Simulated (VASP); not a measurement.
# Sr2SnGe2 (Cmmm) in VASP: single point with r2SCAN

Aim: the single point of Sr2SnGe2 with r2SCAN.

All numbers are computed with VASP 6.6.1; they aren't measurements. Logs are shortened: lines on timing, memory, paths and dates and some standing lists are left out, and cuts for length are marked.

### Step 1. The cell of the first run

The structure is orthorhombic, space group Cmmm (No. 65). Conventional cell: a = 4.061 Å, b = 15.513 Å, c = 4.690 Å, α = 90.00°, β = 90.00°, γ = 90.00°. Around Sr (site symmetry m2m) lie 6 Ge at 3.29 to 3.49 Å and 4 Sn at 3.71 Å. Ge (site symmetry m2m) has 2 Ge at 2.53 Å as nearest neighbours. Sn (site symmetry mmm) has 2 Ge at 3.13 Å as nearest neighbours.

The cell comes from a database or a generator and needn't be the stable form of this composition.

### Step 2. Single point, r2SCAN (Pb replaced by Sn, lengths x 0.995, strained and moved within the space group)

The input, POSCAR:

```
Sr2SnGe2
1.0
    2.0306013375     -7.7564741707      0.0000000000
    2.0306013375      7.7564741707      0.0000000000
    0.0000000000      0.0000000000      4.6901680725
Sr Ge Sn
2 2 1
Direct
    0.3683158200      0.6316841800      0.5000000000
    0.6316841800      0.3683158200      0.5000000000
    0.2015866900      0.7984133100      0.0000000000
    0.7984133100      0.2015866900      0.0000000000
    0.0000000000      0.0000000000      0.0000000000
```

The input, INCAR.step1:

```
SYSTEM = Sr2SnGe2
ALGO = Normal ; EDIFF = 1E-4
ENCUT = 520 ; GGA = PE
ISMEAR = 0 ; LASPH = .TRUE.
LCHARG = .FALSE. ; LREAL = .FALSE.
LWAVE = .TRUE. ; NBANDS = 39
NELM = 100 ; PREC = Accurate
SIGMA = 0.1
```

The input, INCAR.step2:

```
SYSTEM = Sr2SnGe2
ALGO = Normal ; EDIFF = 1E-6
ENCUT = 520 ; ISIF = 2
ISMEAR = 0 ; ISTART = 1
LASPH = .TRUE. ; LCHARG = .FALSE.
LMIXTAU = .TRUE. ; LREAL = .FALSE.
LWAVE = .FALSE. ; METAGGA = R2SCAN
NBANDS = 39 ; NELM = 100
PREC = Accurate ; SIGMA = 0.1
```

The input, KPOINTS:

```
k-points
0
G
  4 4 4
  0 0 0
```

Potentials or basis: VASP PAW PBE potentials, release 64 (Sr_sv, Ge_d, Sn_d).

Launch:

```console
$ cat potpaw_PBE.64/Sr_sv/POTCAR potpaw_PBE.64/Ge_d/POTCAR potpaw_PBE.64/Sn_d/POTCAR > POTCAR
$ cp INCAR.step1 INCAR
$ mpirun -np 1 vasp_std > vasp.out
$ cp INCAR.step2 INCAR
$ mpirun -np 1 vasp_std > vasp.out
```

OUTCAR:

```text
SYSTEM = Sr2SnGe2
   EDIFF = 1E-6
   ENCUT = 520
   ISIF = 2
   ISMEAR = 0
   ISTART = 1
   LASPH = .TRUE.
   LREAL = .FALSE.
   METAGGA = R2SCAN
   NELM = 100
   PREC = Accurate

 ion  position               nearest neighbor table
   1  0.368  0.632  0.500-   4 3.29   4 3.29   4 3.29   4 3.29   3 3.49   3 3.49   5 3.71   5 3.71
                             5 3.71   5 3.71   2 4.09   2 4.20   2 4.20
   2  0.632  0.368  0.500-   3 3.29   3 3.29   3 3.29   3 3.29   4 3.49   4 3.49   5 3.71   5 3.71
                             5 3.71   5 3.71   1 4.09   1 4.20   1 4.20
   3  0.202  0.798  0.000-   4 2.53   4 2.53   5 3.13   2 3.29   2 3.29   2 3.29   2 3.29   1 3.49
                             1 3.49
   4  0.798  0.202  0.000-   3 2.53   3 2.53   5 3.13   1 3.29   1 3.29   1 3.29   1 3.29   2 3.49
                             2 3.49
   5  0.000  0.000  0.000-   3 3.13   4 3.13   1 3.71   1 3.71   2 3.71   2 3.71   2 3.71   2 3.71
                             1 3.71   1 3.71

  LATTYP: Found a base centered orthorhombic cell.
 ALAT       =     4.0612026750
 B/A-ratio  =     3.8197917176
 C/A-ratio  =     1.1548717087

  Lattice vectors:

 A1 = (   2.0306013375,  -7.7564741707,   0.0000000000)
 A2 = (   2.0306013375,   7.7564741707,   0.0000000000)
 A3 = (   0.0000000000,   0.0000000000,   4.6901680725)

Analysis of symmetry for initial positions (statically):
=====================================================================
 Subroutine PRICEL returns:
 Original cell was already a primitive cell.

 Routine SETGRP: Setting up the symmetry group for a
 base centered orthorhombic supercell.

 Subroutine GETGRP returns: Found  8 space group operations
 (whereof  8 operations were pure point group operations)
 out of a pool of  8 trial point group operations.

The static configuration has the point symmetry D_2h.

Analysis of symmetry for dynamics (positions and initial velocities):
=====================================================================
 Subroutine PRICEL returns:
 Original cell was already a primitive cell.

 Routine SETGRP: Setting up the symmetry group for a
 base centered orthorhombic supercell.

 Subroutine GETGRP returns: Found  8 space group operations
 (whereof  8 operations were pure point group operations)
 out of a pool of  8 trial point group operations.

The dynamic configuration has the point symmetry D_2h.

 Subroutine INISYM returns: Found  8 space group operations
 (whereof  8 operations are pure point group operations),
 and found     1 'primitive' translations

----------------------------------------------------------------------------------------

                                     Primitive cell

  volume of cell :     147.7432

  direct lattice vectors                    reciprocal lattice vectors
     2.030601337 -7.756474171  0.000000000     0.246232478 -0.064462279  0.000000000
     2.030601337  7.756474171  0.000000000     0.246232478  0.064462279  0.000000000
     0.000000000  0.000000000  4.690168072     0.000000000  0.000000000  0.213211975

  length of vectors
     8.017869627  8.017869627  4.690168072     0.254530585  0.254530585  0.213211975

  position of ions in fractional coordinates (direct lattice)
     0.368315820  0.631684180  0.500000000
     0.631684180  0.368315820  0.500000000
     0.201586690  0.798413310  0.000000000
     0.798413310  0.201586690  0.000000000
     0.000000000  0.000000000  0.000000000

  ion indices of the primitive-cell ions
   primitive index   ion index
                 1           1
                 2           2
                 3           3
                 4           4
                 5           5

----------------------------------------------------------------------------------------

 KPOINTS: k-points

Automatic generation of k-mesh.
 Grid dimensions read from file:
 generate k-points for:    4    4    4

 Generating k-lattice:

  Cartesian coordinates                     Fractional coordinates (reciprocal lattice)
     0.061558120 -0.016115570  0.000000000     0.250000000  0.000000000  0.000000000
     0.061558120  0.016115570  0.000000000     0.000000000  0.250000000  0.000000000
     0.000000000  0.000000000  0.053302994     0.000000000  0.000000000  0.250000000

  Length of vectors
     0.063632646  0.063632646  0.053302994

  Shift w.r.t. Gamma in fractional coordinates (k-lattice)
     0.000000000  0.000000000  0.000000000

 Subroutine IBZKPT returns following result:
 ===========================================

 Found     21 irreducible k-points:

 Following reciprocal coordinates:
            Coordinates               Weight
  0.000000  0.000000  0.000000      1.000000
  0.250000 -0.000000  0.000000      4.000000
  0.500000 -0.000000  0.000000      2.000000
  0.250000  0.250000  0.000000      2.000000
  0.500000  0.250000  0.000000      4.000000
 -0.250000  0.250000  0.000000      2.000000
[... 13 lines left out ...]
 -0.250000  0.250000  0.500000      2.000000
  0.500000  0.500000  0.500000      1.000000
   k-points           NKPTS =     21   k-points in BZ     NKDIM =     21   number of bands    NBANDS=     39
   number of dos      NEDOS =    301   number of ions     NIONS =      5
   total plane-waves  NPLWV = 129600
   dimension x,y,z NGX =    60 NGY =   60 NGZ =   36
   dimension x,y,z NGXF=   120 NGYF=  120 NGZF=   72
   ions per type =               2   2   1
   NGX,Y,Z   is equivalent  to a cutoff of  12.44, 12.44, 12.76 a.u.
   NGXF,Y,Z  is equivalent  to a cutoff of  24.88, 24.88, 25.52 a.u.
 SYSTEM =  Sr2SnGe2
   PREC   = accura    normal or accurate (medium, high low for compatibility)
   ISTART =      1    job   : 0-new  1-cont  2-samecut
   ICHARG =      0    charge: 1-file 2-atom 10-const
   ISPIN  =      1    spin polarized calculation?
   LNONCOLLINEAR =      F non collinear calculations
   LSORBIT =      F    spin-orbit coupling
   LASPH  =      T    aspherical Exc in radial PAW
   ENCUT  =  520.0 eV  38.22 Ry    6.18 a.u.  14.91 14.91  8.72*2*pi/ulx,y,z
   NELM   =    100;   NELMIN=  2; NELMDL=  0     # of ELM steps
   EDIFF  = 0.1E-05   stopping-criterion for ELM
   LREAL  =      F    real-space projection
   EDIFFG = 0.1E-04   stopping-criterion for IOM
   NSW    =      0    number of steps for IOM
   IBRION =     -1    ionic relax: 0-MD 1-quasi-New 2-CG
   NFREE  =      0    steps in history (QN), initial steepest desc. (CG)
   ISIF   =      2    stress and relaxation
   ISYM   =      2    0-nonsym 1-usesym 2-fastsym
   POTIM  = 0.5000    time-step for ionic-motion
   TEBEG  =    0.0;   TEEND  =   0.0 temperature during run
   PSTRESS=    0.0 pullay stress
   NELECT =      62.0000    total number of electrons
   NUPDOWN=      -1.0000    fix difference up-down
   EMIN   =  10.00;   EMAX   =-10.00  energy-range for DOS
   EFERMI =   0.00;   METHOD = LEGACY
   ISMEAR =     0;   SIGMA  =   0.10  broadening in eV -4-tet -1-fermi 0-gaus
   EFERMI_NEDOS =   21; number of points for ismear=-14 and -15
   IALGO  =     38    algorithm
   IMIX   =      4    mixing-type and parameters
     AMIX     =   0.40;   BMIX     =  1.00
     AMIX_MAG =   1.60;   BMIX_MAG =  1.00
  volume/ion in A,a.u.               =      29.55       199.40
  Fermi-wavevector in a.u.,A,eV,Ry     =   1.225659  2.316159 20.439209  1.502239
  Thomas-Fermi vector in A             =   2.360689
   LORBIT       =      0    0 simple, 1 ext, 2 COOP (PROOUT), +10 PAW based schemes
   METAGGA = R2SCAN    functional components
   LHFCALC =     F    Hartree Fock is set to
   AEXX    =    0.0000 exact exchange contribution
   IVDW    =     0    specifies the selected vdW correction
   LEPSILON=     F    determine dielectric tensor
   LRPA    =     F    only Hartree local field effects (RPA)
 non-spin polarized calculation
 Gauss-broadening in eV      SIGMA  =   0.10
  energy-cutoff  :      520.00
  volume of cell :      147.74
 maximum number of plane-waves:      4012
   NGX = 29   NGY = 29   NGZ = 17

 number of electron      62.0000000 magnetization

 Free energy of the ion-electron system (eV)
  ---------------------------------------------------
  ext. energy  EPLUGINS =         0.00000000
  ---------------------------------------------------
  free energy    TOTEN  =       -85.69234127 eV

  energy without entropy =      -85.68020565  energy(sigma->0) =      -85.68627346

 E-fermi :   4.2069     XC(G=0):  -9.9961

 val. band max:        4.1740176149   @ k =  -0.2500   0.2500   0.0000
 cond. band min:       4.2304691335   @ k =   0.5000   0.5000   0.5000
 fundamental gap:      0.0564515186
 Fermi energy:         4.2069476344

 k-point     1 :       0.0000    0.0000    0.0000
  band No.  band energies     occupation
      1     -32.8740      2.00000
      2     -32.8630      2.00000
      3     -20.9517      2.00000
      4     -20.8727      2.00000
      5     -20.8125      2.00000
      6     -20.7995      2.00000
[... 31 lines left out ...]
     38       8.1933      0.00000
     39       8.5621      0.00000

 k-point     2 :       0.2500   -0.0000    0.0000
  band No.  band energies     occupation
      1     -32.8677      2.00000
      2     -32.8595      2.00000
      3     -20.9443      2.00000
      4     -20.8411      2.00000
      5     -20.8398      2.00000
      6     -20.8030      2.00000
[... 31 lines left out ...]
     38       8.1225      0.00000
     39       8.6355      0.00000

 k-point     3 :       0.5000   -0.0000    0.0000
  band No.  band energies     occupation
      1     -32.8608      2.00000
      2     -32.8566      2.00000
      3     -20.9027      2.00000
      4     -20.9026      2.00000
      5     -20.8002      2.00000
      6     -20.8002      2.00000
[... 706 lines left out ...]
 k-point    20 :      -0.2500    0.2500    0.5000
  band No.  band energies     occupation
      1     -32.8707      2.00000
      2     -32.8630      2.00000
      3     -20.9516      2.00000
      4     -20.8733      2.00000
      5     -20.8116      2.00000
      6     -20.8006      2.00000
[... 31 lines left out ...]
     38       8.2860      0.00000
     39       8.7730      0.00000

 k-point    21 :       0.5000    0.5000    0.5000
  band No.  band energies     occupation
      1     -32.8679      2.00000
      2     -32.8658      2.00000
      3     -20.9515      2.00000
      4     -20.8736      2.00000
      5     -20.8116      2.00000
      6     -20.8006      2.00000
[... 31 lines left out ...]
     38       8.4544      0.00000
     39       8.6338      0.00000

------------------------ aborting loop because EDIFF is reached ----------------------------------------

  FORCE on cell =-STRESS in cart. coord.  units (eV):
  Direction    XX          YY          ZZ          XY          YZ          ZX
  --------------------------------------------------------------------------------------
  -------------------------------------------------------------------------------------
  Total        0.4523645     -3.1323981     -1.4003942      0.0000000      0.0000000      0.0000000
  in kB        4.9055953    -33.9687934    -15.1863520      0.0000000      0.0000000      0.0000000
  external PRESSURE =     -14.7498500 kB  Pullay stress =       0.0000000 kB

 VOLUME and BASIS-vectors are now :
 -----------------------------------------------------------------------------
  energy-cutoff  :      520.00
  volume of cell :      147.74
      direct lattice vectors                 reciprocal lattice vectors
     2.030601337 -7.756474171  0.000000000     0.246232478 -0.064462279  0.000000000
     2.030601337  7.756474171  0.000000000     0.246232478  0.064462279  0.000000000
     0.000000000  0.000000000  4.690168072     0.000000000  0.000000000  0.213211975

 POSITION                                       TOTAL-FORCE (eV/Angst)
 -----------------------------------------------------------------------------------
      2.03060      2.04281      2.34508         0.000000     -0.294358     -0.000000
      2.03060     -2.04281      2.34508         0.000000      0.294358      0.000000
      2.03060      4.62927      0.00000         0.000000      0.064510      0.000000
      2.03060     -4.62927      0.00000         0.000000     -0.064510      0.000000
      0.00000      0.00000      0.00000         0.000000     -0.000000      0.000000
 -----------------------------------------------------------------------------------
    total drift:                                0.000000      0.000000     -0.000000

  FREE ENERGIE OF THE ION-ELECTRON SYSTEM (eV)
  ---------------------------------------------------
  free  energy   TOTEN  =       -85.6923412742 eV

  energy  without entropy=      -85.6802056464  energy(sigma->0) =      -85.68627346
```

Wall time 7 min (1 thread of AMD EPYC 9R45 (Zen 5), shared host); peak memory 0.41 GiB.

What came out:

* Free energy: -85.6923 eV
* Pressure: -1.5 GPa
* Largest force: 0.294 eV/Å
* Band gap on the k mesh: none (metal or under the smearing width)

Forces in eV/Å, atoms in the order of the input:
```
Sr   0.000 -0.294  0.000
Sr   0.000  0.294  0.000
Ge   0.000  0.065  0.000
Ge   0.000 -0.065  0.000
Sn   0.000  0.000  0.000
```

Caveat: the k mesh is coarse (spacing up to 0.40 Å⁻¹), so the values aren't converged; the PAW data sets were made with another functional, which shifts forces and pressure a little.
